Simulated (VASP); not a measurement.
# LiCd (Fd-3m) in VASP: single point with r2SCAN

Aim: the single point of LiCd with r2SCAN.

Everything below comes from runs of VASP 6.6.1. Logs are shortened: lines on timing, memory, paths and dates and some standing lists are left out, and cuts for length are marked.

## (1) The cell of the first run

The structure is cubic, space group Fd-3m (No. 227). The conventional cell has a = 6.671 Å, b = 6.671 Å, c = 6.671 Å, α = 90.00°, β = 90.00°, γ = 90.00°. Within 3.8 Å of Li (site symmetry -43m) lie 4 Li at 2.89 Å and 10 Cd at 2.89 to 3.34 Å. Within 3.8 Å of Cd (site symmetry -43m) lie 4 Cd at 2.89 Å and 10 Li at 2.89 to 3.34 Å.

## (2) Single point, r2SCAN

POSCAR reads:

```
LiCd
1.0
    0.0000000000      3.3357471851      3.3357471851
    3.3357471851      0.0000000000      3.3357471851
    3.3357471851      3.3357471851      0.0000000000
Li Cd
2 2
Direct
    0.2500000000      0.2500000000      0.2500000000
    0.0000000000      0.0000000000      0.0000000000
    0.7500000000      0.7500000000      0.7500000000
    0.5000000000      0.5000000000      0.5000000000
```

INCAR.step1 reads:

```
PREC     = Accurate       # precision mode
ENCUT    = 520            # plane-wave cutoff, eV
ISMEAR   = 0              # smearing method
SIGMA    = 0.15           # smearing width, eV
LREAL    = False          # projectors in reciprocal space
LASPH    = True           # aspherical terms in the spheres
NELM     = 80             # most SCF steps
NBANDS   = 23             # bands
GGA      = PE             # functional
ALGO     = Normal         # electronic algorithm
EDIFF    = 1E-4           # SCF threshold, eV
LWAVE    = True           # write WAVECAR
LCHARG   = False          # write CHGCAR
```

INCAR.step2 reads:

```
PREC     = Accurate       # precision mode
ENCUT    = 520            # plane-wave cutoff, eV
EDIFF    = 1E-6           # SCF threshold, eV
ISMEAR   = 0              # smearing method
SIGMA    = 0.15           # smearing width, eV
LREAL    = False          # projectors in reciprocal space
LASPH    = True           # aspherical terms in the spheres
NELM     = 80             # most SCF steps
ALGO     = Normal         # electronic algorithm
ISIF     = 2              # what is computed and relaxed
LWAVE    = False          # write WAVECAR
LCHARG   = False          # write CHGCAR
METAGGA  = R2SCAN         # meta-GGA
LMIXTAU  = True         
NBANDS   = 23             # bands
ISTART   = 1
```

KPOINTS reads:

```
Automatic mesh
0
Gamma
  12 12 12
```

Potentials or basis: VASP PAW PBE potentials, release 64 (Li_sv, Cd).

Command:

```sh
$ cat potpaw_PBE.64/Li_sv/POTCAR potpaw_PBE.64/Cd/POTCAR > POTCAR
$ cp INCAR.step1 INCAR
$ mpirun -np 1 vasp_std > vasp.out
$ cp INCAR.step2 INCAR
$ mpirun -np 1 vasp_std > vasp.out
```

OUTCAR:

```text
PREC = Accurate
   ENCUT = 520
   EDIFF = 1E-6
   ISMEAR = 0
   LREAL = False
   LASPH = True
   NELM = 80
   ISIF = 2
   METAGGA = R2SCAN
   ISTART = 1

 ion  position               nearest neighbor table
   1  0.250  0.250  0.250-   4 2.89   4 2.89   4 2.89   4 2.89
   2  0.000  0.000  0.000-   3 2.89   3 2.89   3 2.89   3 2.89
   3  0.750  0.750  0.750-   4 2.89   4 2.89   4 2.89   2 2.89   2 2.89   2 2.89   4 2.89   2 2.89

   4  0.500  0.500  0.500-   1 2.89   1 2.89   1 2.89   3 2.89   3 2.89   3 2.89   3 2.89   1 2.89

  LATTYP: Found a face centered cubic cell.
 ALAT       =     6.6714943702

  Lattice vectors:

 A1 = (   0.0000000000,   3.3357471851,   3.3357471851)
 A2 = (   3.3357471851,   0.0000000000,   3.3357471851)
 A3 = (   3.3357471851,   3.3357471851,   0.0000000000)

Analysis of symmetry for initial positions (statically):
=====================================================================
 Subroutine PRICEL returns:
 Original cell was already a primitive cell.

 Routine SETGRP: Setting up the symmetry group for a
 face centered cubic supercell.

 Subroutine GETGRP returns: Found 48 space group operations
 (whereof 24 operations were pure point group operations)
 out of a pool of 48 trial point group operations.

The static configuration has the point symmetry T_d .
 The point group associated with its full space group is O_h .

Analysis of symmetry for dynamics (positions and initial velocities):
=====================================================================
 Subroutine PRICEL returns:
 Original cell was already a primitive cell.

 Routine SETGRP: Setting up the symmetry group for a
 face centered cubic supercell.

 Subroutine GETGRP returns: Found 48 space group operations
 (whereof 24 operations were pure point group operations)
 out of a pool of 48 trial point group operations.

The dynamic configuration has the point symmetry T_d .
 The point group associated with its full space group is O_h .

 Subroutine INISYM returns: Found 48 space group operations
 (whereof 24 operations are pure point group operations),
 and found     1 'primitive' translations

----------------------------------------------------------------------------------------

[... 86 lines left out ...]
 SYSTEM =  unknown system
   PREC   = accura    normal or accurate (medium, high low for compatibility)
   ISTART =      1    job   : 0-new  1-cont  2-samecut
   ICHARG =      0    charge: 1-file 2-atom 10-const
   ISPIN  =      1    spin polarized calculation?
   LNONCOLLINEAR =      F non collinear calculations
   LSORBIT =      F    spin-orbit coupling
   LASPH  =      T    aspherical Exc in radial PAW
   ENCUT  =  520.0 eV  38.22 Ry    6.18 a.u.   8.77  8.77  8.77*2*pi/ulx,y,z
   NELM   =     80;   NELMIN=  2; NELMDL=  0     # of ELM steps
   EDIFF  = 0.1E-05   stopping-criterion for ELM
   LREAL  =      F    real-space projection
   EDIFFG = 0.1E-04   stopping-criterion for IOM
   NSW    =      0    number of steps for IOM
   IBRION =     -1    ionic relax: 0-MD 1-quasi-New 2-CG
   NFREE  =      0    steps in history (QN), initial steepest desc. (CG)
   ISIF   =      2    stress and relaxation
   ISYM   =      2    0-nonsym 1-usesym 2-fastsym
   POTIM  = 0.5000    time-step for ionic-motion
   TEBEG  =    0.0;   TEEND  =   0.0 temperature during run
   PSTRESS=    0.0 pullay stress
   NELECT =      30.0000    total number of electrons
   NUPDOWN=      -1.0000    fix difference up-down
   EMIN   =  10.00;   EMAX   =-10.00  energy-range for DOS
   EFERMI =   0.00;   METHOD = LEGACY
   ISMEAR =     0;   SIGMA  =   0.15  broadening in eV -4-tet -1-fermi 0-gaus
   EFERMI_NEDOS =   21; number of points for ismear=-14 and -15
   IALGO  =     38    algorithm
   IMIX   =      4    mixing-type and parameters
     AMIX     =   0.40;   BMIX     =  1.00
     AMIX_MAG =   1.60;   BMIX_MAG =  1.00
  volume/ion in A,a.u.               =      18.56       125.24
  Fermi-wavevector in a.u.,A,eV,Ry     =   1.210353  2.287236 19.931921  1.464955
  Thomas-Fermi vector in A             =   2.345902
   LORBIT       =      0    0 simple, 1 ext, 2 COOP (PROOUT), +10 PAW based schemes
   METAGGA = R2SCAN    functional components
   LHFCALC =     F    Hartree Fock is set to
   AEXX    =    0.0000 exact exchange contribution
   IVDW    =     0    specifies the selected vdW correction
   LEPSILON=     F    determine dielectric tensor
   LRPA    =     F    only Hartree local field effects (RPA)
 non-spin polarized calculation
 Gauss-broadening in eV      SIGMA  =   0.15
  energy-cutoff  :      520.00
  volume of cell :       74.24
 maximum number of plane-waves:      2014
   NGX = 17   NGY = 17   NGZ = 17

 number of electron      30.0000025 magnetization

 Free energy of the ion-electron system (eV)
  ---------------------------------------------------
  ext. energy  EPLUGINS =         0.00000000
  ---------------------------------------------------
  free energy    TOTEN  =       -46.07536440 eV

  energy without entropy =      -46.05813546  energy(sigma->0) =      -46.06674993

 E-fermi :   2.0705     XC(G=0): -10.3354

 val. band max:        2.0698332468   @ k =   0.5000   0.3333   0.1667
 cond. band min:       2.0707290909   @ k =  -0.1667   0.0833   0.0000
 fundamental gap:      0.0008958442
 Fermi energy:         2.0705066615

 k-point     1 :       0.0000    0.0000    0.0000
  band No.  band energies     occupation
      1     -46.0811      2.00000
      2     -46.0582      2.00000
      3      -7.3677      2.00000
      4      -7.3677      2.00000
      5      -7.3677      2.00000
      6      -7.3417      2.00000
[... 613 lines left out ...]
     22      10.2656      0.00000
     23      11.8633      0.00000

 [... further k-points ...]
[... 5 lines left out ...]
  --------------------------------------------------------------------------------------
  -------------------------------------------------------------------------------------
  Total       -0.0335566     -0.0335566     -0.0335566      0.0000000      0.0000000      0.0000000
  in kB       -0.7242337     -0.7242337     -0.7242337      0.0000000      0.0000000      0.0000000
  external PRESSURE =      -0.7242337 kB  Pullay stress =       0.0000000 kB

 VOLUME and BASIS-vectors are now :
 -----------------------------------------------------------------------------
  energy-cutoff  :      520.00
  volume of cell :       74.24
      direct lattice vectors                 reciprocal lattice vectors
     0.000000000  3.335747185  3.335747185    -0.149891455  0.149891455  0.149891455
     3.335747185  0.000000000  3.335747185     0.149891455 -0.149891455  0.149891455
     3.335747185  3.335747185  0.000000000     0.149891455  0.149891455 -0.149891455

 POSITION                                       TOTAL-FORCE (eV/Angst)
 -----------------------------------------------------------------------------------
      1.66787      1.66787      1.66787        -0.000000     -0.000000     -0.000000
      0.00000      0.00000      0.00000         0.000000      0.000000     -0.000000
      5.00362      5.00362      5.00362         0.000000      0.000000      0.000000
      3.33575      3.33575      3.33575        -0.000000     -0.000000     -0.000000
 -----------------------------------------------------------------------------------
    total drift:                                0.000000      0.000000      0.000000

  FREE ENERGIE OF THE ION-ELECTRON SYSTEM (eV)
  ---------------------------------------------------
  free  energy   TOTEN  =       -46.0753644044 eV

  energy  without entropy=      -46.0581354556  energy(sigma->0) =      -46.06674993
```

OUTCAR.step1:

```text
PREC = Accurate
   ENCUT = 520
   ISMEAR = 0
   LREAL = False
   LASPH = True
[... 854 lines left out ...]
      1.66787      1.66787      1.66787        -0.000000      0.000000     -0.000000
      0.00000      0.00000      0.00000         0.000000      0.000000      0.000000
      5.00362      5.00362      5.00362        -0.000000     -0.000000     -0.000000
      3.33575      3.33575      3.33575         0.000000      0.000000      0.000000
 -----------------------------------------------------------------------------------
    total drift:                                0.000000      0.000000      0.000000

  FREE ENERGIE OF THE ION-ELECTRON SYSTEM (eV)
  ---------------------------------------------------
  free  energy   TOTEN  =        -6.3507428684 eV

  energy  without entropy=       -6.3326181710  energy(sigma->0) =       -6.34168052
```

Wall time 18 min (1 thread of Oxide Virtual Turin-like, shared host); peak memory 0.25 GiB.

Results:

```
Free energy            : -46.0754 eV
Band gap on the k mesh : zero (band 15 reaches 5.55 eV, above the bottom of band 16 at 0.53 eV)
```

Levels at points of the mesh, in eV from the Fermi level:
```csv
k point,band 13,band 14,band 15,band 16,band 17,band 18
"(0.00, 0.00, 0.00)",-7.50,3.48,3.48,3.48,3.52,3.52
"(0.50, 0.00, 0.00)",-5.39,-3.74,1.68,1.68,3.16,3.16
"(0.50, 0.50, 0.00)",-3.98,-3.98,-0.99,-0.99,2.66,2.66
```

Caveat: the cutoff is under 1.25 times the usual one of these potentials, so pressure, stress and relaxed cells hold a basis-set (Pulay) error; the PAW data sets were made with another functional, which shifts forces and pressure a little.
